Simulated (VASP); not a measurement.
# Li2Pt: single point with PBEsol

Crystal: Li2Pt.

```xyz
3
Lattice="4.1679 0.0000 0.0000 -2.0839 3.6095 0.0000 0.0000 0.0000 2.6331" Properties=species:S:1:pos:R:3 pbc="T T T"
Li    0.0000    2.4063    1.3166
Li    2.0839    1.2032    1.3166
Pt    0.0000    0.0000    0.0000
```

```json
{"Program": "VASP 6.6.1", "Task": "single point", "Functional": "PBEsol", "Potentials or basis": "VASP PAW PBE potentials, release 64 (Li_sv, Pt)", "Cutoff": "650 eV", "k mesh": "12 × 12 × 16", "Occupations": "gaussian, width 0.1 eV", "Spin": "no spin polarisation", "Dipole correction": "no", "k mesh for the DOS": "18 × 18 × 24", "Occupations for the DOS": "tetrahedron", "Further INCAR settings": "ALGO = Normal; EDIFF = 1e-06"}
```

The valence electrons inside the program's atomic spheres are Li 2.12; Pt 9.32.

Levels at points of the mesh, in eV from the Fermi level:
| k point | band 6 | band 7 | band 8 | band 9 | band 10 | band 11 |
| --- | --- | --- | --- | --- | --- | --- |
| (0.00, 0.00, 0.00) | -3.38 | -0.61 | -0.61 | 3.82 | 3.82 | 6.47 |
| (0.50, 0.00, 0.00) | -2.33 | -1.97 | -0.74 | -0.64 | 0.48 | 7.70 |
| (0.00, 0.00, 0.50) | -2.17 | -2.17 | 0.56 | 3.00 | 6.62 | 6.62 |
| (0.50, 0.00, 0.50) | -1.68 | -1.22 | 0.55 | 1.08 | 4.50 | 7.32 |

Run time: 4.4 min on 1 thread of AMD EPYC 7R13 Processor (Zen 3) (shared host), peak memory 0.41 GiB.

Caveat: spin-orbit coupling is left out, which moves the levels of the heavy elements.
